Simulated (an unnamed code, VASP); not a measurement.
# Cross-check of Al32O49 (start site: O_i (8-fold void)) between VASP and the unnamed code, part 2 of 2

Wanted: the spread between two codes on one cell, functional and k mesh. The cell is taken from a series of runs on this material, whose earlier steps may have relaxed, scaled, displaced or heated it; both programs get it as it stands.

VASP 6.6.1 and the unnamed code.

So far. Step 3 (VASP: single point, LDA, pair 1): The run ends at a pressure of 1.37 GPa, with forces up to 0.42 eV/Å.

### 4. Side by side

Known differences besides the potentials themselves: VASP starts from the moments at which the unnamed code ended; the cutoff is 420 eV in the unnamed code and 520 eV in VASP (PREC = Accurate, projectors in real space); VASP's log shows a relativistic correction to its local exchange, the unnamed code's none; site moments are counted in spheres of each program's own size. Total energies have different zeros and are not compared.

Both answers:

| quantity | unnamed code | VASP | difference |
| --- | --- | --- | --- |
| total moment, fixed by the input (μB) | 1.00 | 1.00 | 0.00 |
| moment on O81 (μB) | 0.30 | 0.39 | -0.09 |
| moment on O59 (μB) | 0.15 | 0.15 | 0.00 |
| moment on O48 (μB) | 0.09 | 0.11 | -0.02 |
| moment on O75 (μB) | 0.07 | 0.06 | 0.00 |

Forces on 8 of the 81 atoms, those with the largest forces and the largest differences (eV/Å; atoms numbered as in POSCAR):

```csv
atom,"unnamed code x, y, z","VASP x, y, z"
Al27,"0.043, 0.050, 0.010","0.041, 0.049, 0.020"
O41,"0.017, 0.073, -0.024","0.004, 0.064, -0.028"
O48,"0.089, -0.037, 0.008","-0.399, 0.007, 0.133"
O57,"0.008, -0.059, 0.008","0.014, -0.059, 0.010"
O59,"-0.043, 0.038, 0.022","-0.057, 0.035, 0.024"
O62,"-0.008, -0.006, 0.004","0.032, 0.000, 0.048"
O75,"-0.002, -0.060, 0.043","-0.003, -0.062, 0.046"
O81,"-0.104, -0.007, -0.039","0.343, -0.037, -0.221"
```

The forces differ by 46 meV/Å r.m.s., which is 110.7 % of the r.m.s. force of 0.042 eV/Å (both taken over all components). The cell carries a charge of +1 e against a uniform background, so its pressure also hangs on how the neutralising background is counted, and in a defect's cell a gap may be the spacing between its levels.

### 5. The unnamed code: single point, LDA, pair 2

With cell and atoms fixed, the geometry can't cause a difference; cores, projectors, grids and the points listed under the comparison can.

The cell is taken from a series of runs on this material, whose earlier steps may have relaxed, scaled, displaced or heated it; both programs get it as it stands.

input.yaml reads:

```yaml
crystal:
  checkpoint: "../q0_M2.relax.run"
  host: checkpoint
basis:
  ecutwfc: 420
  xc_grid: 2
hamiltonian:
  xc: lda
kpoints:
  mp_grid: { grid: [2, 2, 2], shift: [0.5, 0.5, 0.5] }
magnetization:
  spin_polarized: true
  initial_magnetization: 2
  spin_locking: { lock_magnetization: hard }
scf:
  occupations: { method: fermi_dirac, width: 0.01 }
  max_iter: 80
output:
  forces: true
  eigenvalues: true
  charged_corrections:
    epsilon: [3.25, 3.25, 3.21]
    static_epsilon: [9.37, 9.37, 11.31]
    defect_position: [0.494839, 0.495925, 0.009237]
  eigenstates: { localisation: true }
  populations: true
  efg: {}
  band_densities: [{ bands: [v1, v1] }, { bands: [c1, c1] }]
  write_density: true
  write_potential: true
  volumetric_format: npy
  elf: true
checkpoint:
  write: "../q0_M2.point.run"
  compress: false
  write_wavefunctions: false
  write_every: 100000
```

On the command line:

```
$ dft run input.yaml --threads 4 --pin off --max-ram 6594MiB --backend cpu --events-out ev --progress --plain --runs-dir out
```

Numbers of over 12 decimals in the logs are rounded to 6 here.

Output:

```text
[...]
Crystal: 81 atoms, lattice volume = 665.881 Å³
Basis set: ecut = 420 eV, 12965 PW (Γ), exchange–correlation on 144×144×144 points (8 copies of the dense FFT grid, shifted against one another)
Bands: 277, of which v1, the nominal top of the filled ones, is band 195 counted from 1 (194 counted from 0)
Symmetry: 1 space group operations
[...]
k-points: 4 of 8 (time reversal used)
[...]
Starting moments: Σ|m| = 2 μB on 1 of 81 sites
[...]
4      O      6.7754     0.0004
     5      O      6.7739    -0.0006
     6      O      6.7734     0.0063
     7      O      6.7728     0.0001
[...]
77      O      6.7766     0.0022
    78      O      6.7727     0.0000
    79      O      6.7754     0.0004
    80      O      6.2907     1.1874
  spilling = 0.008141 (of n_electrons = 390.000000)
--- Band densities, each state counted as filled ---
  window                                       electrons  max residual (eV)  cut levels
  bands: [v1, v1]                    1.000000 + 1.000000             2.0e-4           0
  bands: [c1, c1]                    1.000000 + 1.000000             1.9e-4           0
```

The job ended after 2.2 min (4 threads of Arm Neoverse V2, shared host; peak memory 3.8 GiB).

### 6. VASP: single point, LDA, pair 2

The same cell, functional (in two slightly different forms), mesh and smearing now go to VASP, with its own data sets.

INCAR reads:

```
SYSTEM = Al32O49
PREC = Accurate
ENCUT = 520
EDIFF = 1E-06
NELM = 200
ISMEAR = -1
SIGMA = 0.01
LREAL = Auto
ALGO = Normal
GGA = PW92
NBANDS = 256
ISPIN = 2
MAGMOM = -0 0 -0 0 -0 -0 0 0 0 -0 0 -0 -0 0 -0 0 0 -0 0 -0 -0 0 -0 0 0 0 -0 -0 0 -0 0 -0 0 -0 0.01 0 0 0.12 0 0 0 0 0 0 -0 0 0 0.12 0 0.01 0 0.11 0 0.01 -0 0 0 0 0.12 -0 0.01 0 0.01 0 0 0 0.11 -0 0 0 0 0 0 0 0.12 0.01 -0 0 0 0 1.03
LORBIT = 11
LWAVE = .FALSE.
LCHARG = .FALSE.
ISIF = 2
ISYM = 0
NUPDOWN = 2
LASPH = .TRUE.
GGA_COMPAT = .FALSE.
KPAR = 4
```

POSCAR reads:

```
Al32O49
1.0
    4.7292416370      2.7304289322      8.5945414229
   -4.7292416370      2.7304289322      8.5945414229
    0.0000000000     -5.4608578644      8.5945414229
Al O
32 49
Direct
    0.3229948597      0.3202467835      0.3304587032
    0.4259254278      0.4252994439      0.4298383932
    0.0737158222      0.0749537674      0.0745701025
    0.1759101470      0.1770256796      0.1767228627
    0.3250424197      0.3253602740      0.8255866530
    0.4278221867      0.4280728233      0.9282908936
    0.0738570519      0.0741837201      0.5743508061
    0.1758270173      0.1761896391      0.6763992853
    0.3234215066      0.8240862815      0.3235201339
    0.4256157569      0.9262810162      0.4255530177
    0.0704300528      0.5740400866      0.0751794355
    0.1697789246      0.6770352775      0.1802511740
    0.3199181491      0.8302333912      0.8235039745
    0.4249312490      0.9296154403      0.9264846451
    0.0745876266      0.5743817105      0.5742466310
    0.1766649500      0.6765008932      0.6764744261
    0.8229535222      0.3238078845      0.3242539913
    0.9250186698      0.4259519292      0.4264616755
    0.5746652771      0.0707626067      0.0741697350
    0.6796924547      0.1700874600      0.1771921910
    0.8298493085      0.3232959110      0.8204645010
    0.9292269282      0.4262726406      0.9255305874
    0.5740114992      0.0740661713      0.5751331352
    0.6761828821      0.1762493687      0.6771978833
    0.8238024281      0.8241268388      0.3243264583
    0.9257781087      0.9261409155      0.4263490941
    0.5718680349      0.5723285244      0.0726411774
    0.6746284485      0.6750145952      0.1751760814
    0.8237155689      0.8233272285      0.8239775758
    0.9258935278      0.9253814570      0.9261460424
    0.5736202099      0.5750127481      0.5709726698
    0.6766302848      0.6800699721      0.6702676773
    0.2216676381      0.0289130766      0.3752318247
    0.4728034662      0.1248987153      0.2770465884
    0.0246266739      0.3751559462      0.2231866752
    0.3756990835      0.2230433175      0.0288399546
    0.1230494026      0.2779986251      0.4743614119
    0.2605834830      0.4662197017      0.1406770937
    0.2201218215      0.0322178704      0.8740997924
    0.4721215999      0.1261525430      0.7791659205
    0.0317991417      0.3739322883      0.7206810576
    0.3735371536      0.2204984247      0.5324171500
    0.1257895381      0.2789660617      0.9726690942
    0.2786048609      0.4724860912      0.6263731418
    0.2231490876      0.5271441805      0.3756362312
    0.4713332623      0.6242552900      0.2775153590
    0.0257683262      0.8769360351      0.2225488195
    0.3592966238      0.7396844819      0.0343078900
    0.1249119737      0.7783007290      0.4716242217
    0.2769451903      0.9753889611      0.1254140435
    0.2226833137      0.5286259360      0.8762717701
    0.4658161283      0.6405591967      0.7609972231
    0.0285754391      0.8750472919      0.7221789457
    0.3747540558      0.7230270031      0.5251371743
    0.1245229875      0.7768653155      0.9733536013
    0.2776488953      0.9741950785      0.6235841308
    0.7219801314      0.0261298924      0.3771199931
    0.9710521476      0.1252961090      0.2785081096
    0.5337515011      0.3596715336      0.2398088237
    0.8750739630      0.2234744436      0.0273654075
    0.6248384822      0.2773282182      0.4755681384
    0.7769136655      0.4716946306      0.1244724358
    0.7226727281      0.0249435436      0.8752953599
    0.9738227357      0.1233893731      0.7781755149
    0.5283180112      0.3760297198      0.7232497244
    0.8747127589      0.2220120990      0.5290769211
    0.6401896571      0.2607560145      0.9664494537
    0.7764979518      0.4731467942      0.6250745742
    0.7209999716      0.5278709559      0.3743692148
    0.9678556099      0.6263865731      0.2800100103
    0.5274807158      0.8742006229      0.2215530224
    0.8738278521      0.7213812001      0.0280485721
    0.6260690209      0.7798149403      0.4683382260
    0.7794781462      0.9681272369      0.1265973103
    0.7391997666      0.5340924680      0.8599241604
    0.9749659543      0.6251873836      0.7775464106
    0.5268024690      0.8754373933      0.7236629832
    0.8765699994      0.7223247883      0.5263384153
    0.6239070861      0.7772859813      0.9718875018
    0.7779487575      0.9714246244      0.6254653020
    0.4999380849      0.5003166736      0.0004246226
```

KPOINTS reads:

```
Points of the shifted mesh
8
Reciprocal
 0.2500000000  0.2500000000  0.2500000000 1
 0.2500000000  0.2500000000  0.7500000000 1
 0.2500000000  0.7500000000  0.2500000000 1
 0.2500000000  0.7500000000  0.7500000000 1
 0.7500000000  0.2500000000  0.2500000000 1
 0.7500000000  0.2500000000  0.7500000000 1
 0.7500000000  0.7500000000  0.2500000000 1
 0.7500000000  0.7500000000  0.7500000000 1
```

Potentials, in the order of the species: Al and O (LDA family, release 64).

On the command line:

```
$ mpirun -np 8 vasp_std
```

Output:

```text
[banner, memory and clock lines left out]
running    8 mpi-ranks, on    1 nodes
[...]
[... a notice as in an earlier step ...]

 [... a notice as in an earlier step ...]

 LDA part: xc-table for (Slater(with rela. corr.)+PW92), standard interpolation
 POSCAR, INCAR and KPOINTS ok, starting setup
[...]
entering main loop
       N       E                     dE             d eps       ncg     rms          rms(c)
DAV:   1     0.199781794152E+04    0.19978E+04   -0.20839E+05  8264   0.146E+03
DAV:   2    -0.597842195989E+03   -0.25957E+04   -0.25338E+04  9664   0.323E+02
DAV:   3    -0.732149314132E+03   -0.13431E+03   -0.13366E+03 10096   0.760E+01
DAV:   4    -0.733543531550E+03   -0.13942E+01   -0.13904E+01  9912   0.852E+00
[...]
DAV:  14    -0.665553315173E+03    0.14576E-06   -0.11264E-04  9560   0.285E-02    0.244E-02
DAV:  15    -0.665553309612E+03    0.55613E-05   -0.43922E-05  9488   0.178E-02    0.130E-02
DAV:  16    -0.665553310236E+03   -0.62399E-06   -0.91278E-06  9472   0.710E-03
   1 F= -.66555331E+03 E0= -.66555331E+03  d E =-.254643E-13  mag=     2.0000
```

From OUTCAR (step 6):

```text
  FREE ENERGIE OF THE ION-ELECTRON SYSTEM (eV)
  ---------------------------------------------------
  free  energy   TOTEN  =      -665.5533102362 eV

  energy  without entropy=     -665.5533102362  energy(sigma->0) =     -665.55331024

 magnetization (x)
# of ion       s       p       d       tot
------------------------------------------
    1       -0.000  -0.000   0.000  -0.001
    2        0.000   0.001   0.000   0.001
    3        0.000  -0.000   0.000   0.000
    4        0.000   0.000   0.000   0.000
    5       -0.000  -0.000   0.000  -0.000
    6       -0.003  -0.004   0.000  -0.007
    7        0.000   0.000   0.000   0.000
    8        0.000   0.001   0.000   0.001
    9        0.000   0.000   0.000   0.000
   10        0.000  -0.000   0.000   0.000
   11        0.000   0.001   0.000   0.001
   12       -0.000  -0.000   0.000  -0.001
   13       -0.000  -0.000   0.000  -0.001
[...]
--------------------------------------------------
tot          0.031   1.728   0.000   1.759
```

The run ends at a pressure of 3.44 GPa, with forces up to 0.049 eV/Å.

### 7. Comparison

Compared:

```csv
quantity,unnamed code,VASP,difference
"total moment, fixed by the input (μB)",2.00,2.00,0.00
moment on O81 (μB),1.03,1.01,+0.02
moment on O75 (μB),0.12,0.12,0.00
moment on O48 (μB),0.12,0.11,0.00
moment on O59 (μB),0.12,0.11,0.00
moment on O38 (μB),0.12,0.11,0.00
moment on O52 (μB),0.11,0.11,0.00
moment on O67 (μB),0.11,0.11,0.00
```

The largest component of a force difference here is 25 meV/Å.

### 8. Results

| Property | Result |
| --- | --- |
| r.m.s. force difference (single point, LDA, pair 1) | 46 meV/Å |
| difference in moment on O81 (single point, LDA, pair 2) | 0.017 μB |
| r.m.s. force difference (single point, LDA, pair 2) | 7.3 meV/Å |

In words: The r.m.s. force difference is 46 meV/Å (single point, LDA, pair 1), beyond the 12 meV/Å picked in this series as the mark of a large difference. What causes the difference of the single point, LDA, pair 1 pair stays open here. How closely two codes agree says nothing of how well the functional describes the real material.

[Lines on the potential files, build, host, timing and source positions are cut from VASP's logs without a mark.]

[Logs are printed without paths, hosts, clocks, repeated set-up lines and the standing remarks that a program may print on its own settings, such as how far it seeks lower states.]

[Hosts, paths, dates, database ids (printed as entryN), source tags and the programs' standing remarks are cut or masked in the printed files.]

[VASP runs that did not converge can be left out without a line of their own.]
